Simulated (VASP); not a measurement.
# ScZn (Cmmm) in VASP: notebook

Runs on ScZn. Level: PBEsol. Tasks: single point.

Program: VASP 6.6.1. These are calculated values, not measurements. Logs are shortened: lines on timing, memory, paths and dates and some standing lists are left out, and cuts for length are marked.

## Step 1: The cell of the first run

The structure is orthorhombic, space group Cmmm (No. 65). The conventional cell has a = 4.684 Å, b = 4.791 Å, c = 3.350 Å, α = 90.00°, β = 90.00°, γ = 90.00°. Within 3.8 Å of Sc (site symmetry mmm) lie 8 Zn at 2.88 to 2.92 Å and 6 Sc at 3.35 Å. Within 3.8 Å of Zn (site symmetry mmm) lie 8 Sc at 2.88 to 2.92 Å and 6 Zn at 3.35 Å.

## Step 2: Single point, PBEsol (strain +0.0225 x Voigt [0, 0, 0, 0, 0, 1])

INCAR

```
  PREC = Accurate
  ENCUT = 520
  EDIFF = 1E-6
  ISMEAR = 0
  SIGMA = 0.15
  LREAL = False
  LASPH = True
  NELM = 100
  ALGO = Fast
  ISIF = 2
  LWAVE = False
  LCHARG = False
  GGA = PS
  NBANDS = 18
```

KPOINTS

```
Automatic mesh
0
Gamma
  14 14 14
```

POSCAR

```
ScZn
1.0
    3.3500000000      0.0376875000      0.0000000000
    0.0376875000      3.3500000000      0.0000000000
    0.0000000000      0.0000000000      3.3500000000
Sc Zn
1 1
Direct
    0.0000000000      0.0000000000      0.0000000000
    0.5000000000      0.5000000000      0.5000000000
```

Potentials or basis: VASP PAW PBE potentials, release 64 (Sc_sv, Zn).

On the command line:

```sh
> cat potpaw_PBE.64/Sc_sv/POTCAR potpaw_PBE.64/Zn/POTCAR > POTCAR
> mpirun -np 1 vasp_std > vasp.out
```

OUTCAR:

```text
PREC = Accurate
   ENCUT = 520
   EDIFF = 1E-6
   ISMEAR = 0
   LREAL = False
   LASPH = True
   NELM = 100
   ISIF = 2
   GGA = PS

 ion  position               nearest neighbor table
   1  0.000  0.000  0.000-   2 2.88   2 2.88   2 2.88   2 2.88   2 2.92   2 2.92   2 2.92   2 2.92

   2  0.500  0.500  0.500-   1 2.88   1 2.88   1 2.88   1 2.88   1 2.92   1 2.92   1 2.92   1 2.92

  LATTYP: Found a base centered orthorhombic cell.
 ALAT       =     4.6843172603
 B/A-ratio  =     1.0227560051
 C/A-ratio  =     0.7151522439

  Lattice vectors:

 A1 = (  -0.0376875000,  -3.3500000000,   0.0000000000)
 A2 = (   3.3500000000,   0.0376875000,   0.0000000000)
 A3 = (   0.0000000000,   0.0000000000,   3.3500000000)

Analysis of symmetry for initial positions (statically):
=====================================================================
 Subroutine PRICEL returns:
 Original cell was already a primitive cell.

 Routine SETGRP: Setting up the symmetry group for a
 base centered orthorhombic supercell.

 Subroutine GETGRP returns: Found  8 space group operations
 (whereof  8 operations were pure point group operations)
 out of a pool of  8 trial point group operations.

The static configuration has the point symmetry D_2h.

Analysis of symmetry for dynamics (positions and initial velocities):
=====================================================================
 Subroutine PRICEL returns:
 Original cell was already a primitive cell.

 Routine SETGRP: Setting up the symmetry group for a
 base centered orthorhombic supercell.

 Subroutine GETGRP returns: Found  8 space group operations
 (whereof  8 operations were pure point group operations)
 out of a pool of  8 trial point group operations.

The dynamic configuration has the point symmetry D_2h.

 Subroutine INISYM returns: Found  8 space group operations
 (whereof  8 operations are pure point group operations),
 and found     1 'primitive' translations

----------------------------------------------------------------------------------------

                                     Primitive cell

  volume of cell :      37.5906

  direct lattice vectors                    reciprocal lattice vectors
     3.350000000  0.037687500  0.000000000     0.298545247 -0.003358634  0.000000000
     0.037687500  3.350000000  0.000000000    -0.003358634  0.298545247  0.000000000
     0.000000000  0.000000000  3.350000000     0.000000000  0.000000000  0.298507463

  length of vectors
     3.350211985  3.350211985  3.350000000     0.298564139  0.298564139  0.298507463

  position of ions in fractional coordinates (direct lattice)
     0.000000000  0.000000000  0.000000000
     0.500000000  0.500000000  0.500000000

  ion indices of the primitive-cell ions
   primitive index   ion index
                 1           1
                 2           2

----------------------------------------------------------------------------------------

 KPOINTS: Automatic mesh

Automatic generation of k-mesh.
 Grid dimensions read from file:
 generate k-points for:   14   14   14

 Generating k-lattice:

  Cartesian coordinates                     Fractional coordinates (reciprocal lattice)
     0.021324661 -0.000239902  0.000000000     0.071428571 -0.000000000  0.000000000
    -0.000239902  0.021324661  0.000000000    -0.000000000  0.071428571  0.000000000
     0.000000000  0.000000000  0.021321962     0.000000000  0.000000000  0.071428571

  Length of vectors
     0.021326010  0.021326010  0.021321962

  Shift w.r.t. Gamma in fractional coordinates (k-lattice)
     0.000000000  0.000000000  0.000000000

 Subroutine IBZKPT returns following result:
 ===========================================

 Found    456 irreducible k-points:

 Following reciprocal coordinates:
            Coordinates               Weight
  0.000000  0.000000  0.000000      1.000000
  0.071429  0.000000  0.000000      4.000000
  0.142857  0.000000  0.000000      4.000000
  0.214286  0.000000  0.000000      4.000000
  0.285714  0.000000  0.000000      4.000000
  0.357143  0.000000  0.000000      4.000000
[... 16 lines left out ...]
  0.214286  0.142857  0.000000      4.000000
  0.285714  0.142857  0.000000      4.000000
 [... further k-points ...]
   k-points           NKPTS =    456   k-points in BZ     NKDIM =    456   number of bands    NBANDS=     18
   number of dos      NEDOS =    301   number of ions     NIONS =      2
   total plane-waves  NPLWV =  21952
   dimension x,y,z NGX =    28 NGY =   28 NGZ =   28
   dimension x,y,z NGXF=    56 NGYF=   56 NGZF=   56
   ions per type =               1   1
   NGX,Y,Z   is equivalent  to a cutoff of  13.89, 13.89, 13.90 a.u.
   NGXF,Y,Z  is equivalent  to a cutoff of  27.79, 27.79, 27.79 a.u.
 SYSTEM =  unknown system
   PREC   = accura    normal or accurate (medium, high low for compatibility)
   ISTART =      0    job   : 0-new  1-cont  2-samecut
   ICHARG =      2    charge: 1-file 2-atom 10-const
   ISPIN  =      1    spin polarized calculation?
   LNONCOLLINEAR =      F non collinear calculations
   LSORBIT =      F    spin-orbit coupling
   LASPH  =      T    aspherical Exc in radial PAW
   ENCUT  =  520.0 eV  38.22 Ry    6.18 a.u.   6.23  6.23  6.23*2*pi/ulx,y,z
   NELM   =    100;   NELMIN=  2; NELMDL= -5     # of ELM steps
   EDIFF  = 0.1E-05   stopping-criterion for ELM
   LREAL  =      F    real-space projection
   EDIFFG = 0.1E-04   stopping-criterion for IOM
   NSW    =      0    number of steps for IOM
   IBRION =     -1    ionic relax: 0-MD 1-quasi-New 2-CG
   NFREE  =      0    steps in history (QN), initial steepest desc. (CG)
   ISIF   =      2    stress and relaxation
   ISYM   =      2    0-nonsym 1-usesym 2-fastsym
   POTIM  = 0.5000    time-step for ionic-motion
   TEBEG  =    0.0;   TEEND  =   0.0 temperature during run
   PSTRESS=    0.0 pullay stress
   NELECT =      23.0000    total number of electrons
   NUPDOWN=      -1.0000    fix difference up-down
   EMIN   =  10.00;   EMAX   =-10.00  energy-range for DOS
   EFERMI =   0.00;   METHOD = LEGACY
   ISMEAR =     0;   SIGMA  =   0.15  broadening in eV -4-tet -1-fermi 0-gaus
   EFERMI_NEDOS =   21; number of points for ismear=-14 and -15
   IALGO  =     68    algorithm
   IMIX   =      4    mixing-type and parameters
     AMIX     =   0.40;   BMIX     =  1.00
     AMIX_MAG =   1.60;   BMIX_MAG =  1.00
  volume/ion in A,a.u.               =      18.80       126.84
  Fermi-wavevector in a.u.,A,eV,Ry     =   1.389817  2.626373 26.280896  1.931591
  Thomas-Fermi vector in A             =   2.513811
   LORBIT       =      0    0 simple, 1 ext, 2 COOP (PROOUT), +10 PAW based schemes
   GGA     = PS    functional components
   LHFCALC =     F    Hartree Fock is set to
   AEXX    =    0.0000 exact exchange contribution
   IVDW    =     0    specifies the selected vdW correction
   LEPSILON=     F    determine dielectric tensor
   LRPA    =     F    only Hartree local field effects (RPA)
 non-spin polarized calculation
 RMM-DIIS sequential band-by-band and
 Gauss-broadening in eV      SIGMA  =   0.15
  energy-cutoff  :      520.00
  volume of cell :       37.59
 maximum number of plane-waves:      1036
 NGX is ok and might be reduce to    28
   NGX = 13   NGY = 13   NGZ = 13

 number of electron      22.9999993 magnetization

 Free energy of the ion-electron system (eV)
  ---------------------------------------------------
  ext. energy  EPLUGINS =         0.00000000
  ---------------------------------------------------
  free energy    TOTEN  =        -8.95338276 eV

  energy without entropy =       -8.93115023  energy(sigma->0) =       -8.94226650

 E-fermi :   3.5214     XC(G=0): -10.9307

 val. band max:        3.5207144513   @ k =   0.4286   0.2143   0.2143
 cond. band min:       3.5229290176   @ k =  -0.4286   0.2857   0.0714
 fundamental gap:      0.0022145662
 Fermi energy:         3.5213760449

 k-point     1 :       0.0000    0.0000    0.0000
  band No.  band energies     occupation
      1     -45.9318      2.00000
      2     -24.5695      2.00000
      3     -24.5674      2.00000
      4     -24.5670      2.00000
      5      -4.0930      2.00000
      6      -3.6087      2.00000
[... 10 lines left out ...]
     17       8.9200      0.00000
     18       8.9544      0.00000

 k-point     2 :       0.0714    0.0000    0.0000
  band No.  band energies     occupation
      1     -45.9310      2.00000
      2     -24.5775      2.00000
      3     -24.5674      2.00000
      4     -24.5667      2.00000
      5      -4.0171      2.00000
      6      -3.6042      2.00000
[... 10 lines left out ...]
     17       9.1460      0.00000
     18       9.1520      0.00000

 k-point     3 :       0.1429    0.0000    0.0000
  band No.  band energies     occupation
      1     -45.9288      2.00000
      2     -24.6027      2.00000
      3     -24.5654      2.00000
      4     -24.5646      2.00000
      5      -3.8011      2.00000
      6      -3.5920      2.00000
[... 10 lines left out ...]
     17       9.7078      0.00000
     18       9.7106      0.00000

 k-point     4 :       0.2143    0.0000    0.0000
  band No.  band energies     occupation
      1     -45.9258      2.00000
      2     -24.6391      2.00000
      3     -24.5624      2.00000
      4     -24.5615      2.00000
      5      -3.5912      2.00000
      6      -3.5743      2.00000
[... 375 lines left out ...]
      4     -24.5617      2.00000
      5      -3.6076      2.00000
      6      -3.5291      2.00000
[... 10 lines left out ...]
     17       8.8152      0.00000
     18      10.2693      0.00000

 k-point    23 :       0.2143    0.1429    0.0000
  band No.  band energies     occupation
      1     -45.9229      2.00000
      2     -24.6352      2.00000
      3     -24.5955      2.00000
      4     -24.5586      2.00000
      5      -3.5660      2.00000
      6      -3.4990      2.00000
[... 10 lines left out ...]
     17       9.2572      0.00000
     18      10.8792      0.00000

 k-point    24 :       0.2857    0.1429    0.0000
  band No.  band energies     occupation
      1     -45.9195      2.00000
      2     -24.6749      2.00000
      3     -24.5917      2.00000
      4     -24.5552      2.00000
      5      -3.5437      2.00000
      6      -3.4653      2.00000
[... 10 lines left out ...]
     17       9.8992      0.00000
     18      11.6090      0.00000

 [... further k-points ...]

------------------------ aborting loop because EDIFF is reached ----------------------------------------

  FORCE on cell =-STRESS in cart. coord.  units (eV):
  Direction    XX          YY          ZZ          XY          YZ          ZX
  --------------------------------------------------------------------------------------
  -------------------------------------------------------------------------------------
  Total       -0.7337274     -0.7337274     -0.7279677     -0.3448857      0.0000000      0.0000000
  in kB      -31.2727349    -31.2727349    -31.0272483    -14.6996261      0.0000000      0.0000000
  external PRESSURE =     -31.1909060 kB  Pullay stress =       0.0000000 kB

 VOLUME and BASIS-vectors are now :
 -----------------------------------------------------------------------------
  energy-cutoff  :      520.00
  volume of cell :       37.59
      direct lattice vectors                 reciprocal lattice vectors
     3.350000000  0.037687500  0.000000000     0.298545247 -0.003358634  0.000000000
     0.037687500  3.350000000  0.000000000    -0.003358634  0.298545247  0.000000000
     0.000000000  0.000000000  3.350000000     0.000000000  0.000000000  0.298507463

 POSITION                                       TOTAL-FORCE (eV/Angst)
 -----------------------------------------------------------------------------------
      0.00000      0.00000      0.00000         0.000000     -0.000000      0.000000
      1.69384      1.69384      1.67500        -0.000000      0.000000      0.000000
 -----------------------------------------------------------------------------------
    total drift:                                0.000000      0.000000      0.000000

  FREE ENERGIE OF THE ION-ELECTRON SYSTEM (eV)
  ---------------------------------------------------
  free  energy   TOTEN  =        -8.9533827602 eV

  energy  without entropy=       -8.9311502298  energy(sigma->0) =       -8.94226650
```

It took 5.2 min on 1 thread of Intel Xeon Platinum 8259CL at 2.50GHz (Skylake/Cascade Lake), shared host; peak memory 0.42 GiB.

Results:

```yaml
Free_energy: -8.9534 eV
Pressure: -3.1 GPa
Band_gap_on_the_k_mesh: zero (an odd number of electrons rules out a gap without spin polarisation)
```

Stress tensor (GPa, compression positive):
```
-3.13 -1.47  0.00
-1.47 -3.13  0.00
 0.00  0.00 -3.10
```

Caveat: the cell differs from its parent crystal (strain +0.0225 x Voigt [0, 0, 0, 0, 0, 1]); the cell stands under tension; the PAW data sets were made with another functional, which shifts forces and pressure a little.

## Step 3: Single point, PBEsol (strain +0.0075 x Voigt [0, 0, 0, 0, 0, 1])

INCAR

```
SYSTEM = ScZn
PREC = Accurate ; ENCUT = 520
EDIFF = 1E-7 ; ISMEAR = 0
SIGMA = 0.15 ; LREAL = .False.
LASPH = .True. ; NELM = 80
ALGO = Fast ; ISIF = 2
LWAVE = .False. ; LCHARG = .True.
GGA = PS ; LELF = .True.
LVHAR = .True. ; NBANDS = 18
```

KPOINTS

```
Automatic mesh
0
Gamma
  14 14 14
  0 0 0
```

POSCAR

```
ScZn
1.0
    3.3500000000      0.0125625000      0.0000000000
    0.0125625000      3.3500000000      0.0000000000
    0.0000000000      0.0000000000      3.3500000000
Sc Zn
1 1
Direct
    0.0000000000      0.0000000000      0.0000000000
    0.5000000000      0.5000000000      0.5000000000
```

Potentials or basis: VASP PAW PBE potentials, release 64 (Sc_sv, Zn).

On the command line:

```sh
> cat potpaw_PBE.64/Sc_sv/POTCAR potpaw_PBE.64/Zn/POTCAR > POTCAR
> mpirun -np 1 vasp_std > vasp.out
```

It took 5.7 min on 1 thread of Intel Xeon Platinum 8259CL at 2.50GHz (Skylake/Cascade Lake), shared host; peak memory 0.42 GiB.

The run converged. Its results:

- Free energy: -8.9568 eV
- Pressure: -3.1 GPa
- Band gap on the k mesh: zero (an odd number of electrons rules out a gap without spin polarisation)

Stress tensor (GPa, compression positive):
```
-3.15 -0.49  0.00
-0.49 -3.15  0.00
 0.00  0.00 -3.15
```

Levels at points of the mesh, in eV from the Fermi level:
| k point | band 9 | band 10 | band 11 | band 12 | band 13 | band 14 | band 15 | band 16 |
| --- | --- | --- | --- | --- | --- | --- | --- | --- |
| (0.00, 0.00, 0.00) | -6.84 | -6.83 | 0.09 | 0.09 | 2.91 | 2.92 | 2.92 | 5.39 |
| (0.50, 0.00, 0.00) | -6.81 | -4.41 | -3.61 | 0.37 | 1.22 | 1.22 | 2.94 | 3.89 |
| (0.50, 0.50, 0.00) | -6.66 | -3.54 | -0.63 | -0.55 | 0.24 | 2.11 | 2.12 | 3.63 |
| (0.00, 0.00, 0.50) | -6.81 | -4.41 | -3.61 | 0.38 | 1.19 | 1.24 | 2.94 | 3.89 |
| (0.50, 0.00, 0.50) | -6.66 | -3.54 | -0.59 | -0.59 | 0.24 | 2.11 | 2.12 | 3.63 |
| (0.50, 0.50, 0.50) | -6.66 | -1.68 | -1.66 | -1.65 | 0.76 | 3.69 | 3.69 | 4.92 |

Caveat: the cell differs from its parent crystal (strain +0.0075 x Voigt [0, 0, 0, 0, 0, 1]); the cell stands under tension; the PAW data sets were made with another functional, which shifts forces and pressure a little.
